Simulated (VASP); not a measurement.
# TiPd (P4/mmm) in VASP: a series of runs

TiPd is run at these levels: PBEsol; tasks: single point.

Program: VASP 6.6.1. These are calculated values, not measurements. Logs are shortened: lines on timing, memory, paths and dates and some standing lists are left out, and cuts for length are marked.

**1. The cell of the first run**

It takes space group P4/mmm (No. 123, tetragonal). The conventional cell has a = 3.339 Å, b = 3.339 Å, c = 3.180 Å, α = 90.00°, β = 90.00°, γ = 90.00°. Within 3.8 Å of Ti (site symmetry 4/mmm) lie 8 Pd at 2.85 Å and 6 Ti at 3.18 to 3.34 Å. Within 3.8 Å of Pd (site symmetry 4/mmm) lie 8 Ti at 2.85 Å and 6 Pd at 3.18 to 3.34 Å.

**2. Single point, PBEsol (strain +0.050 along x and y, +0.000 along z)**

INCAR

```
  ALGO = Fast
  EDIFF = 1E-6
  ENCUT = 520
  GGA = PS
  ISIF = 2
  ISMEAR = 0
  LASPH = True
  LCHARG = False
  LREAL = False
  LWAVE = False
  NBANDS = 18
  NELM = 60
  PREC = Accurate
  SIGMA = 0.15
```

KPOINTS

```
k-points
0
Gamma
  16 16 16
```

POSCAR

```
TiPd
1.0
    3.3390000000      0.0000000000      0.0000000000
    0.0000000000      3.3390000000      0.0000000000
    0.0000000000      0.0000000000      3.1800000000
Ti Pd
1 1
Direct
    0.5000000000      0.5000000000      0.5000000000
    0.0000000000      0.0000000000      0.0000000000
```

Potentials or basis: VASP PAW PBE potentials, release 64 (Ti_sv, Pd).

Run with:

```bash
$ cat potpaw_PBE.64/Ti_sv/POTCAR potpaw_PBE.64/Pd/POTCAR > POTCAR
$ mpirun -np 1 vasp_std > vasp.out
```

OUTCAR:

```text
EDIFF = 1E-6
   ENCUT = 520
   GGA = PS
   ISIF = 2
   ISMEAR = 0
   LASPH = True
   LREAL = False
   NELM = 60
   PREC = Accurate

 ion  position               nearest neighbor table
   1  0.500  0.500  0.500-   2 2.85   2 2.85   2 2.85   2 2.85   2 2.85   2 2.85   2 2.85   2 2.85

   2  0.000  0.000  0.000-   1 2.85   1 2.85   1 2.85   1 2.85   1 2.85   1 2.85   1 2.85   1 2.85

  LATTYP: Found a simple tetragonal cell.
 ALAT       =     3.3390000000
 C/A-ratio  =     0.9523809524

  Lattice vectors:

 A1 = (   3.3390000000,   0.0000000000,   0.0000000000)
 A2 = (   0.0000000000,   3.3390000000,   0.0000000000)
 A3 = (   0.0000000000,   0.0000000000,   3.1800000000)

Analysis of symmetry for initial positions (statically):
=====================================================================
 Subroutine PRICEL returns:
 Original cell was already a primitive cell.

 Routine SETGRP: Setting up the symmetry group for a
 simple tetragonal supercell.

 Subroutine GETGRP returns: Found 16 space group operations
 (whereof 16 operations were pure point group operations)
 out of a pool of 16 trial point group operations.

The static configuration has the point symmetry D_4h.

Analysis of symmetry for dynamics (positions and initial velocities):
=====================================================================
 Subroutine PRICEL returns:
 Original cell was already a primitive cell.

 Routine SETGRP: Setting up the symmetry group for a
 simple tetragonal supercell.

 Subroutine GETGRP returns: Found 16 space group operations
 (whereof 16 operations were pure point group operations)
 out of a pool of 16 trial point group operations.

The dynamic configuration has the point symmetry D_4h.

 Subroutine INISYM returns: Found 16 space group operations
 (whereof 16 operations are pure point group operations),
 and found     1 'primitive' translations

----------------------------------------------------------------------------------------

                                     Primitive cell

  volume of cell :      35.4536

  direct lattice vectors                    reciprocal lattice vectors
     3.339000000  0.000000000  0.000000000     0.299490866  0.000000000  0.000000000
     0.000000000  3.339000000  0.000000000     0.000000000  0.299490866  0.000000000
     0.000000000  0.000000000  3.180000000     0.000000000  0.000000000  0.314465409

  length of vectors
     3.339000000  3.339000000  3.180000000     0.299490866  0.299490866  0.314465409

  position of ions in fractional coordinates (direct lattice)
     0.500000000  0.500000000  0.500000000
     0.000000000  0.000000000  0.000000000

  ion indices of the primitive-cell ions
   primitive index   ion index
                 1           1
                 2           2

----------------------------------------------------------------------------------------

 KPOINTS: k-points

Automatic generation of k-mesh.
 Grid dimensions read from file:
 generate k-points for:   16   16   16

 Generating k-lattice:

  Cartesian coordinates                     Fractional coordinates (reciprocal lattice)
     0.018718179  0.000000000  0.000000000     0.062500000  0.000000000  0.000000000
     0.000000000  0.018718179  0.000000000     0.000000000  0.062500000  0.000000000
     0.000000000  0.000000000  0.019654088     0.000000000  0.000000000  0.062500000

  Length of vectors
     0.018718179  0.018718179  0.019654088

  Shift w.r.t. Gamma in fractional coordinates (k-lattice)
     0.000000000  0.000000000  0.000000000

 Subroutine IBZKPT returns following result:
 ===========================================

 Found    405 irreducible k-points:

 Following reciprocal coordinates:
            Coordinates               Weight
  0.000000  0.000000  0.000000      1.000000
  0.062500  0.000000  0.000000      4.000000
  0.125000  0.000000  0.000000      4.000000
  0.187500  0.000000  0.000000      4.000000
  0.250000  0.000000  0.000000      4.000000
  0.312500  0.000000  0.000000      4.000000
[... 16 lines left out ...]
  0.437500  0.125000  0.000000      8.000000
  0.500000  0.125000  0.000000      4.000000
 [... further k-points ...]
   k-points           NKPTS =    405   k-points in BZ     NKDIM =    405   number of bands    NBANDS=     18
   number of dos      NEDOS =    301   number of ions     NIONS =      2
   total plane-waves  NPLWV =  18816
   dimension x,y,z NGX =    28 NGY =   28 NGZ =   24
   dimension x,y,z NGXF=    56 NGYF=   56 NGZF=   48
   ions per type =               1   1
   NGX,Y,Z   is equivalent  to a cutoff of  13.94, 13.94, 12.55 a.u.
   NGXF,Y,Z  is equivalent  to a cutoff of  27.88, 27.88, 25.09 a.u.
 SYSTEM =  unknown system
   PREC   = accura    normal or accurate (medium, high low for compatibility)
   ISTART =      0    job   : 0-new  1-cont  2-samecut
   ICHARG =      2    charge: 1-file 2-atom 10-const
   ISPIN  =      1    spin polarized calculation?
   LNONCOLLINEAR =      F non collinear calculations
   LSORBIT =      F    spin-orbit coupling
   LASPH  =      T    aspherical Exc in radial PAW
   ENCUT  =  520.0 eV  38.22 Ry    6.18 a.u.   6.21  6.21  5.91*2*pi/ulx,y,z
   NELM   =     60;   NELMIN=  2; NELMDL= -5     # of ELM steps
   EDIFF  = 0.1E-05   stopping-criterion for ELM
   LREAL  =      F    real-space projection
   EDIFFG = 0.1E-04   stopping-criterion for IOM
   NSW    =      0    number of steps for IOM
   IBRION =     -1    ionic relax: 0-MD 1-quasi-New 2-CG
   NFREE  =      0    steps in history (QN), initial steepest desc. (CG)
   ISIF   =      2    stress and relaxation
   ISYM   =      2    0-nonsym 1-usesym 2-fastsym
   POTIM  = 0.5000    time-step for ionic-motion
   TEBEG  =    0.0;   TEEND  =   0.0 temperature during run
   PSTRESS=    0.0 pullay stress
   NELECT =      22.0000    total number of electrons
   NUPDOWN=      -1.0000    fix difference up-down
   EMIN   =  10.00;   EMAX   =-10.00  energy-range for DOS
   EFERMI =   0.00;   METHOD = LEGACY
   ISMEAR =     0;   SIGMA  =   0.15  broadening in eV -4-tet -1-fermi 0-gaus
   EFERMI_NEDOS =   21; number of points for ismear=-14 and -15
   IALGO  =     68    algorithm
   IMIX   =      4    mixing-type and parameters
     AMIX     =   0.40;   BMIX     =  1.00
     AMIX_MAG =   1.60;   BMIX_MAG =  1.00
  volume/ion in A,a.u.               =      17.73       119.63
  Fermi-wavevector in a.u.,A,eV,Ry     =   1.396355  2.638728 26.528726  1.949806
  Thomas-Fermi vector in A             =   2.519717
   LORBIT       =      0    0 simple, 1 ext, 2 COOP (PROOUT), +10 PAW based schemes
   GGA     = PS    functional components
   LHFCALC =     F    Hartree Fock is set to
   AEXX    =    0.0000 exact exchange contribution
   IVDW    =     0    specifies the selected vdW correction
   LEPSILON=     F    determine dielectric tensor
   LRPA    =     F    only Hartree local field effects (RPA)
 non-spin polarized calculation
 RMM-DIIS sequential band-by-band and
 Gauss-broadening in eV      SIGMA  =   0.15
  energy-cutoff  :      520.00
  volume of cell :       35.45
 maximum number of plane-waves:       976
 NGX is ok and might be reduce to    28
   NGX = 13   NGY = 13   NGZ = 11

 number of electron      21.9999996 magnetization

 Free energy of the ion-electron system (eV)
  ---------------------------------------------------
  ext. energy  EPLUGINS =         0.00000000
  ---------------------------------------------------
  free energy    TOTEN  =       -14.98168438 eV

  energy without entropy =      -14.94313442  energy(sigma->0) =      -14.96240940

 E-fermi :   8.1969     XC(G=0): -11.9163

 val. band max:        8.1918701009   @ k =   0.2500   0.0000   0.1250
 cond. band min:       8.1992775336   @ k =   0.5000   0.2500   0.0000
 fundamental gap:      0.0074074327
 Fermi energy:         8.1968855215

 k-point     1 :       0.0000    0.0000    0.0000
  band No.  band energies     occupation
      1     -49.2704      2.00000
      2     -25.5487      2.00000
      3     -25.5487      2.00000
      4     -25.4677      2.00000
      5       1.3952      2.00000
      6       3.7231      2.00000
[... 10 lines left out ...]
     17      15.1573      0.00000
     18      16.5547      0.00000

 k-point     2 :       0.0625    0.0000    0.0000
  band No.  band energies     occupation
      1     -49.2701      2.00000
      2     -25.5522      2.00000
      3     -25.5485      2.00000
      4     -25.4675      2.00000
      5       1.4578      2.00000
      6       3.7532      2.00000
[... 10 lines left out ...]
     17      15.3210      0.00000
     18      16.6986      0.00000

 k-point     3 :       0.1250    0.0000    0.0000
  band No.  band energies     occupation
      1     -49.2693      2.00000
      2     -25.5625      2.00000
      3     -25.5479      2.00000
      4     -25.4669      2.00000
      5       1.6428      2.00000
      6       3.8277      2.00000
[... 10 lines left out ...]
     17      15.7782      0.00000
     18      17.1098      0.00000

 k-point     4 :       0.1875    0.0000    0.0000
  band No.  band energies     occupation
      1     -49.2680      2.00000
      2     -25.5778      2.00000
      3     -25.5471      2.00000
      4     -25.4660      2.00000
      5       1.9414      2.00000
      6       3.9294      2.00000
[... 375 lines left out ...]
      4     -25.4620      2.00000
      5       3.3730      2.00000
      6       4.3347      2.00000
[... 10 lines left out ...]
     17      17.5122      0.00000
     18      20.7000      0.00000

 k-point    23 :       0.4375    0.1250    0.0000
  band No.  band energies     occupation
      1     -49.2621      2.00000
      2     -25.6369      2.00000
      3     -25.5562      2.00000
      4     -25.4613      2.00000
      5       3.6937      2.00000
      6       4.4155      2.00000
[... 10 lines left out ...]
     17      18.2895      0.00000
     18      20.0971      0.00000

 k-point    24 :       0.5000    0.1250    0.0000
  band No.  band energies     occupation
      1     -49.2618      2.00000
      2     -25.6404      2.00000
      3     -25.5560      2.00000
      4     -25.4611      2.00000
      5       3.8200      2.00000
      6       4.4501      2.00000
[... 10 lines left out ...]
     17      18.8196      0.00000
     18      19.5585      0.00000

 [... further k-points ...]
[... 5 lines left out ...]
  --------------------------------------------------------------------------------------
  -------------------------------------------------------------------------------------
  Total       -3.8294880     -3.8294880     -4.0555639      0.0000000      0.0000000      0.0000000
  in kB     -173.0578644   -173.0578644   -183.2744295      0.0000000      0.0000000      0.0000000
  external PRESSURE =    -176.4633861 kB  Pullay stress =       0.0000000 kB

 VOLUME and BASIS-vectors are now :
 -----------------------------------------------------------------------------
  energy-cutoff  :      520.00
  volume of cell :       35.45
      direct lattice vectors                 reciprocal lattice vectors
     3.339000000  0.000000000  0.000000000     0.299490866  0.000000000  0.000000000
     0.000000000  3.339000000  0.000000000     0.000000000  0.299490866  0.000000000
     0.000000000  0.000000000  3.180000000     0.000000000  0.000000000  0.314465409

 POSITION                                       TOTAL-FORCE (eV/Angst)
 -----------------------------------------------------------------------------------
      1.66950      1.66950      1.59000         0.000000      0.000000      0.000000
      0.00000      0.00000      0.00000         0.000000      0.000000      0.000000
 -----------------------------------------------------------------------------------
    total drift:                                0.000000      0.000000      0.000000

  FREE ENERGIE OF THE ION-ELECTRON SYSTEM (eV)
  ---------------------------------------------------
  free  energy   TOTEN  =       -14.9816843838 eV

  energy  without entropy=      -14.9431344204  energy(sigma->0) =      -14.96240940
```

Wall time 5.3 min (1 thread of Intel Xeon Platinum 8375C at 2.90GHz (Ice Lake), shared host); peak memory 0.37 GiB.

Results:

```
Free energy            : -14.9817 eV
Pressure               : -17.6 GPa
Band gap on the k mesh : zero (band 11 reaches 8.75 eV, above the bottom of band 12 at 6.86 eV)
```

Stress tensor (GPa, compression positive):
```
-17.31   0.00   0.00
  0.00 -17.31   0.00
  0.00   0.00 -18.33
```

Levels at points of the mesh, in eV from the Fermi level:
```csv
k point,band 8,band 9,band 10,band 11,band 12,band 13,band 14,band 15
"(0.00, 0.00, 0.00)",-2.82,-2.61,-2.61,0.25,0.51,1.82,1.86,1.86
"(0.50, 0.00, 0.00)",-3.01,-2.82,-2.31,-0.78,-0.71,0.26,0.58,1.41
"(0.50, 0.50, 0.00)",-3.28,-1.85,-0.92,0.26,0.26,0.52,1.85,1.87
"(0.00, 0.00, 0.50)",-3.06,-3.05,-2.42,-0.59,-0.24,0.23,0.23,1.26
"(0.50, 0.00, 0.50)",-3.54,-1.74,-0.55,0.56,0.60,0.86,1.80,1.87
"(0.50, 0.50, 0.50)",-1.80,-1.64,-1.47,-1.47,-1.34,1.92,2.12,6.09
```

Caveat: the cell differs from its parent crystal (strain +0.050 along x and y, +0.000 along z); the PAW data sets were made with another functional, which shifts forces and pressure a little.

**3. Single point, PBEsol (strain +0.025 along x and y, +0.050 along z)**

INCAR

```
SYSTEM = TiPd
PREC = Accurate
ENCUT = 520
EDIFF = 1E-6
ISMEAR = 0
SIGMA = 0.15
LREAL = .FALSE.
LASPH = .TRUE.
NELM = 60
ALGO = Fast
ISIF = 2
LWAVE = .FALSE.
LCHARG = .FALSE.
GGA = PS
NBANDS = 18
```

KPOINTS

```
Automatic mesh
0
G
  16 16 16
  0 0 0
```

POSCAR

```
TiPd
1.0
    3.2595000000      0.0000000000      0.0000000000
    0.0000000000      3.2595000000      0.0000000000
    0.0000000000      0.0000000000      3.3390000000
Ti Pd
1 1
Direct
    0.5000000000      0.5000000000      0.5000000000
    0.0000000000      0.0000000000      0.0000000000
```

Potentials or basis: VASP PAW PBE potentials, release 64 (Ti_sv, Pd).

Run with:

```bash
$ cat potpaw_PBE.64/Ti_sv/POTCAR potpaw_PBE.64/Pd/POTCAR > POTCAR
$ mpirun -np 1 vasp_std > vasp.out
```

Run time: 5.1 min. Hardware: 1 thread of Intel Xeon Platinum 8375C at 2.90GHz (Ice Lake), shared host; peak memory 0.37 GiB.

It converged, with:

```
Free energy            : -14.9761 eV
Pressure               : -17.6 GPa
Band gap on the k mesh : zero (band 11 reaches 8.76 eV, above the bottom of band 12 at 6.78 eV)
```

Stress tensor (GPa, compression positive):
```
-17.75   0.00   0.00
  0.00 -17.75   0.00
  0.00   0.00 -17.41
```

Levels at points of the mesh, in eV from the Fermi level:
```tsv
k point	band 8	band 9	band 10	band 11	band 12	band 13	band 14	band 15
(0.00, 0.00, 0.00)	-2.72	-2.72	-2.62	0.32	0.44	1.83	1.83	1.84
(0.50, 0.00, 0.00)	-3.03	-2.93	-2.37	-0.66	-0.52	0.25	0.40	1.32
(0.50, 0.50, 0.00)	-3.56	-1.71	-0.59	0.56	0.56	0.86	1.84	1.84
(0.00, 0.00, 0.50)	-2.91	-2.91	-2.32	-0.78	-0.71	0.41	0.41	1.39
(0.50, 0.00, 0.50)	-3.42	-1.79	-0.74	0.40	0.42	0.69	1.83	1.86
(0.50, 0.50, 0.50)	-1.76	-1.68	-1.48	-1.41	-1.41	1.96	2.06	6.06
```

Caveat: the cell differs from its parent crystal (strain +0.025 along x and y, +0.050 along z); the PAW data sets were made with another functional, which shifts forces and pressure a little.

(Continued in part 2 of 2.)
